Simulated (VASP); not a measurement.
# CaAu5 (F-43m) in VASP: further runs, part 2 of 2

VASP 6.6.1. The steps go on from the part before.

### Step 3. Relaxation of cell and atoms, PBEsol, target pressure 4 GPa, at which the enthalpy is minimised

This run uses another cell than the first one, of 18.59 Å³/atom.

Input file INCAR:

```
SYSTEM = CaAu5
ALGO = Normal
EDIFF = 1E-7
EDIFFG = -0.008
ENCUT = 500
GGA = PS
GGA_COMPAT = .False.
IBRION = 2
ISIF = 3
ISMEAR = 0
LASPH = .True.
LCHARG = .False.
LREAL = .False.
LWAVE = .False.
NELM = 120
NELMIN = 4
NSW = 70
PREC = Accurate
PSTRESS = 40.0
SIGMA = 0.1
```

Input file KPOINTS:

```
k-points
0
Gamma
  8 8 8
  0 0 0
```

Input file POSCAR:

```
CaAu5
1.0
    0.0000000000      3.8204013988      3.8204013988
    3.8204013988      0.0000000000      3.8204013988
    3.8204013988      3.8204013988      0.0000000000
Ca Au
1 5
Direct
    0.0000000000      0.0000000000      0.0000000000
    0.7500000000      0.7500000000      0.7500000000
    0.3753124483      0.8740626552      0.3753124483
    0.3753124483      0.3753124483      0.8740626552
    0.3753124483      0.3753124483      0.3753124483
    0.8740626552      0.3753124483      0.3753124483
```

Potentials or basis: VASP PAW PBE potentials, release 64 (Ca_sv, Au).

Command:

```bash
$ cat potpaw_PBE.64/Ca_sv/POTCAR potpaw_PBE.64/Au/POTCAR > POTCAR
$ mpirun -np 1 vasp_std > vasp.out
```

OUTCAR:

```text
SYSTEM = CaAu5
   EDIFF = 1E-7
   EDIFFG = -0.008
   ENCUT = 500
   GGA = PS
   IBRION = 2
   ISIF = 3
   ISMEAR = 0
   LASPH = .True.
   LREAL = .False.
   NELM = 120
   NELMIN = 4
   NSW = 70
   PREC = Accurate
   PSTRESS = 40.0

 ion  position               nearest neighbor table
   1  0.000  0.000  0.000-   3 3.17   6 3.17   4 3.17   4 3.17   3 3.17   6 3.17   5 3.17   5 3.17
                             5 3.17   3 3.17   4 3.17   6 3.17   2 3.31   2 3.31   2 3.31   2 3.31
   2  0.750  0.750  0.750-   3 3.17   4 3.17   6 3.17   5 3.17   5 3.17   5 3.17   3 3.17   3 3.17
                             6 3.17   4 3.17   4 3.17   6 3.17   1 3.31   1 3.31   1 3.31   1 3.31
   3  0.375  0.874  0.375-   4 2.69   5 2.69   6 2.69   4 2.71   5 2.71   6 2.71   2 3.17   2 3.17
                             2 3.17   1 3.17   1 3.17   1 3.17
   4  0.375  0.375  0.874-   3 2.69   5 2.69   6 2.69   5 2.71   3 2.71   6 2.71   2 3.17   2 3.17
                             2 3.17   1 3.17   1 3.17   1 3.17
   5  0.375  0.375  0.375-   3 2.69   4 2.69   6 2.69   4 2.71   3 2.71   6 2.71   2 3.17   2 3.17
                             2 3.17   1 3.17   1 3.17   1 3.17
   6  0.874  0.375  0.375-   3 2.69   4 2.69   5 2.69   5 2.71   4 2.71   3 2.71   2 3.17   2 3.17
[... 205 lines left out ...]
      3     -13.6867      2.00000
      4     -13.6867      2.00000
      5      -1.7583      2.00000
      6       0.4839      2.00000
[... 997 lines left out ...]
     38      11.6579      0.00000
     39      11.8105      0.00000

 [... further k-points ...]

------------------------ aborting loop because EDIFF is reached ----------------------------------------

  FORCE on cell =-STRESS in cart. coord.  units (eV):
  Direction    XX          YY          ZZ          XY          YZ          ZX
  --------------------------------------------------------------------------------------
  -------------------------------------------------------------------------------------
  Total        2.7511501      2.7511501      2.7511501     -0.0000000     -0.0000000      0.0000000
  in kB       39.5246366     39.5246366     39.5246366     -0.0000000     -0.0000000      0.0000000
  external PRESSURE =      -0.4753634 kB  Pullay stress =      40.0000000 kB

 VOLUME and BASIS-vectors are now :
 -----------------------------------------------------------------------------
  energy-cutoff  :      500.00
  volume of cell :      111.52
      direct lattice vectors                 reciprocal lattice vectors
     0.000000000  3.820401399  3.820401399    -0.130876300  0.130876300  0.130876300
     3.820401399  0.000000000  3.820401399     0.130876300 -0.130876300  0.130876300
     3.820401399  3.820401399  0.000000000     0.130876300  0.130876300 -0.130876300

 POSITION                                       TOTAL-FORCE (eV/Angst)
 -----------------------------------------------------------------------------------
      0.00000      0.00000      0.00000         0.000000      0.000000      0.000000
      5.73060      5.73060      5.73060         0.000000      0.000000      0.000000
      4.77311      2.86769      4.77311         0.003302     -0.003302      0.003302
      4.77311      4.77311      2.86769         0.003302      0.003302     -0.003302
      2.86769      2.86769      2.86769        -0.003302     -0.003302     -0.003302
      2.86769      4.77311      4.77311        -0.003302      0.003302      0.003302
 -----------------------------------------------------------------------------------
    total drift:                               -0.000000     -0.000000     -0.000000

  FREE ENERGIE OF THE ION-ELECTRON SYSTEM (eV)
  ---------------------------------------------------
  free  energy   TOTEN  =       -24.1325117513 eV

  energy  without entropy=      -24.1236864310  energy(sigma->0) =      -24.12809909

  enthalpy is  TOTEN    =       -21.3482735316 eV   P V=        2.7842382197

 reached required accuracy - stopping structural energy minimisation
```

OSZICAR:

```text
N       E                     dE             d eps       ncg     rms          rms(c)
DAV:   1     0.468174498875E+03    0.46817E+03   -0.32295E+04  2262   0.158E+03
DAV:   2    -0.814829022551E+01   -0.47632E+03   -0.45452E+03  2465   0.373E+02
DAV:   3    -0.266538683746E+02   -0.18506E+02   -0.17993E+02  2949   0.676E+01
DAV:   4    -0.273441442891E+02   -0.69028E+00   -0.68927E+00  3196   0.110E+01
DAV:   5    -0.273580783500E+02   -0.13934E-01   -0.13931E-01  2856   0.154E+00    0.202E+01
DAV:   6    -0.241843942917E+02    0.31737E+01   -0.12312E+01  2600   0.217E+01    0.136E+01
DAV:   7    -0.241779249347E+02    0.64694E-02   -0.80743E-01  2683   0.481E+00    0.734E+00
DAV:   8    -0.241342856982E+02    0.43639E-01   -0.84921E-02  2693   0.196E+00    0.740E-01
DAV:   9    -0.241327196168E+02    0.15661E-02   -0.78366E-03  2854   0.597E-01    0.150E-01
DAV:  10    -0.241325596306E+02    0.15999E-03   -0.48589E-04  2993   0.138E-01    0.104E-01
DAV:  11    -0.241325133985E+02    0.46232E-04   -0.31062E-04  2735   0.110E-01    0.198E-02
DAV:  12    -0.241325126296E+02    0.76897E-06   -0.17581E-05  2496   0.375E-02    0.621E-03
DAV:  13    -0.241325116570E+02    0.97260E-06   -0.32298E-06  2935   0.116E-02    0.198E-03
DAV:  14    -0.241325117513E+02   -0.94347E-07   -0.70996E-07  2996   0.390E-03
   1 F= -.21348274E+02 E0= -.21343861E+02  d E =-.213483E+02
```

CONTCAR:

```text
CaAu5
   1.00000000000000
     0.0000000000000000    3.8204013988000001    3.8204013988000001
     3.8204013988000001    0.0000000000000000    3.8204013988000001
     3.8204013988000001    3.8204013988000001    0.0000000000000000
  Ca              Au
     1     5
Direct
     0.0000000000000000    0.0000000000000000    0.0000000000000000
     0.7500000000000000    0.7500000000000000    0.7500000000000000
     0.3753124483000008    0.8740626551999995    0.3753124483000008
     0.3753124483000008    0.3753124483000008    0.8740626551999995
     0.3753124483000008    0.3753124483000008    0.3753124483000008
     0.8740626551999995    0.3753124483000008    0.3753124483000008

  0.00000000E+00  0.00000000E+00  0.00000000E+00
  0.00000000E+00  0.00000000E+00  0.00000000E+00
  0.00000000E+00  0.00000000E+00  0.00000000E+00
  0.00000000E+00  0.00000000E+00  0.00000000E+00
  0.00000000E+00  0.00000000E+00  0.00000000E+00
  0.00000000E+00  0.00000000E+00  0.00000000E+00
```

Run time: 3 min. Hardware: 1 thread of Intel Xeon Platinum 8259CL at 2.50GHz (Skylake/Cascade Lake), shared host; peak memory 0.29 GiB.

Results:

* Free energy: -24.1325 eV
* Pressure after relaxing: 4.0 GPa
* Largest force after relaxing: 0.006 eV/Å
* Band gap on the k mesh: zero (an odd number of electrons rules out a gap without spin polarisation)

Forces on the atoms (eV/Å):
```
Ca   0.000  0.000  0.000
Au   0.000  0.000  0.000
Au   0.003 -0.003  0.003
Au   0.003  0.003 -0.003
Au  -0.003 -0.003 -0.003
Au  -0.003  0.003  0.003
```

Final structure:
```cif
data_structure
_symmetry_space_group_name_H-M 'P 1'
_symmetry_Int_Tables_number 1
_cell_length_a 5.4029
_cell_length_b 5.4029
_cell_length_c 5.4029
_cell_angle_alpha 60.000
_cell_angle_beta 60.000
_cell_angle_gamma 60.000
_cell_volume 111.52
loop_
_atom_site_label
_atom_site_type_symbol
_atom_site_fract_x
_atom_site_fract_y
_atom_site_fract_z
_atom_site_occupancy
Ca1 Ca 0.00000 0.00000 0.00000 1
Au1 Au 0.75000 0.75000 0.75000 1
Au2 Au 0.37531 0.87406 0.37531 1
Au3 Au 0.37531 0.37531 0.87406 1
Au4 Au 0.37531 0.37531 0.37531 1
Au5 Au 0.87406 0.37531 0.37531 1
```

Caveat: the relaxation stopped at its first step, so nothing moved; the cell is relaxed towards a set pressure, so the run minimises the enthalpy, not the energy; the PAW data sets were made with another functional, which shifts forces and pressure a little; spin-orbit coupling is left out, which moves the levels of the heavy elements.

### Step 4. Relaxation of cell and atoms, PBEsol, target pressure 1 GPa, at which the enthalpy is minimised

This run uses another cell than the first one, of 18.98 Å³/atom.

Input file INCAR:

```
PREC = Accurate ; ENCUT = 500
EDIFF = 1E-7 ; ISMEAR = 0
SIGMA = 0.1 ; LREAL = False
LASPH = True ; NELM = 120
ALGO = Normal ; ISIF = 3
LWAVE = False ; LCHARG = False
GGA = PS ; IBRION = 2
NSW = 70 ; EDIFFG = -0.008
PSTRESS = 10.0 ; GGA_COMPAT = False
NELMIN = 4
```

Input file KPOINTS:

```
regular mesh
0
Gamma
  8 8 8
```

Input file POSCAR:

```
CaAu5
1.0
    0.0000000000      3.8468807287      3.8468807287
    3.8468807287      0.0000000000      3.8468807287
    3.8468807287      3.8468807287      0.0000000000
Ca Au
1 5
Direct
    0.0000000000      0.0000000000      0.0000000000
    0.7500000000      0.7500000000      0.7500000000
    0.3753009017      0.8740972949      0.3753009017
    0.3753009017      0.3753009017      0.8740972949
    0.3753009017      0.3753009017      0.3753009017
    0.8740972949      0.3753009017      0.3753009017
```

Command:

```bash
$ cat potpaw_PBE.64/Ca_sv/POTCAR potpaw_PBE.64/Au/POTCAR > POTCAR
$ mpirun -np 1 vasp_std > vasp.out
```

Run time: 5.8 min. Hardware: 1 thread of Intel Xeon Platinum 8259CL at 2.50GHz (Skylake/Cascade Lake), shared host; peak memory 0.31 GiB.

The run converged. Its results:

```
Free energy                                                : -24.1711 eV
Relaxed volume                                             : 18.99 Å³/atom
Relaxed cell                                               : a = 5.442 Å, b = 5.442 Å, c = 5.442 Å, α = 60.00°, β = 60.00°, γ = 60.00°
Space group after relaxing (to 0.1 Å)                      : F-43m (No. 216)
Energy change on relaxing (the run minimises the enthalpy) : -0.1 meV/atom
Ionic steps                                                : 3
Pressure after relaxing                                    : 1.0 GPa
Band gap on the k mesh                                     : zero (an odd number of electrons rules out a gap without spin polarisation)
```

The path:
```tsv
step	energy change (eV)	largest force (eV/Å)	pressure (GPa)	volume (Å³)
1	0.0000	0.0074	1.11	113.86
2	-0.0013	0.0059	0.87	114.07
3	-0.0006	0.0013	1.00	113.95
```

Final structure:
```cif
data_structure
_symmetry_space_group_name_H-M 'P 1'
_symmetry_Int_Tables_number 1
_cell_length_a 5.4418
_cell_length_b 5.4418
_cell_length_c 5.4418
_cell_angle_alpha 60.000
_cell_angle_beta 60.000
_cell_angle_gamma 60.000
_cell_volume 113.95
loop_
_atom_site_label
_atom_site_type_symbol
_atom_site_fract_x
_atom_site_fract_y
_atom_site_fract_z
_atom_site_occupancy
Ca1 Ca 0.00000 0.00000 0.00000 1
Au1 Au 0.75000 0.75000 0.75000 1
Au2 Au 0.37531 0.87406 0.37531 1
Au3 Au 0.37531 0.37531 0.87406 1
Au4 Au 0.37531 0.37531 0.37531 1
Au5 Au 0.87406 0.37531 0.37531 1
```

Levels at points of the mesh, in eV from the Fermi level:
```csv
k point,band 30,band 31,band 32,band 33,band 34,band 35
"(0.00, 0.00, 0.00)",-1.65,-0.66,0.05,0.05,0.05,1.68
"(0.50, 0.00, 0.00)",-2.92,-1.65,-0.58,0.64,0.64,2.23
"(0.50, 0.50, 0.00)",-2.78,-2.77,-1.62,0.20,0.20,1.15
```

Caveat: the cell is relaxed towards a set pressure, so the run minimises the enthalpy, not the energy; the PAW data sets were made with another functional, which shifts forces and pressure a little; spin-orbit coupling is left out, which moves the levels of the heavy elements.

### Step 5. Overview

```tsv
cell	gap on the mesh (eV)	pressure (GPa)
relaxed to 12 GPa from a = 5.311 Å, angles 60.0°, 6 atoms	none	12.0
relaxed to 4 GPa from a = 5.403 Å, angles 60.0°, 6 atoms	none	4.0
relaxed to 1 GPa from a = 5.440 Å, angles 60.0°, 6 atoms	none	1.0
```

Alike in all rows: task relaxation of cell and atoms; level PBEsol; potentials or basis VASP PAW PBE potentials, release 64 (Ca_sv, Au); no spin polarisation; k mesh 8 × 8 × 8; cutoff (eV) 500; smearing gaussian 0.1 eV.

Caveats: the cell is relaxed towards a set pressure, so the run minimises the enthalpy, not the energy; the PAW data sets were made with another functional, which shifts forces and pressure a little; spin-orbit coupling is left out, which moves the levels of the heavy elements; the relaxation stopped at its first step, so nothing moved (at least some runs).

Total energies depend on the potentials used, so only differences within one code and one set of settings carry meaning.
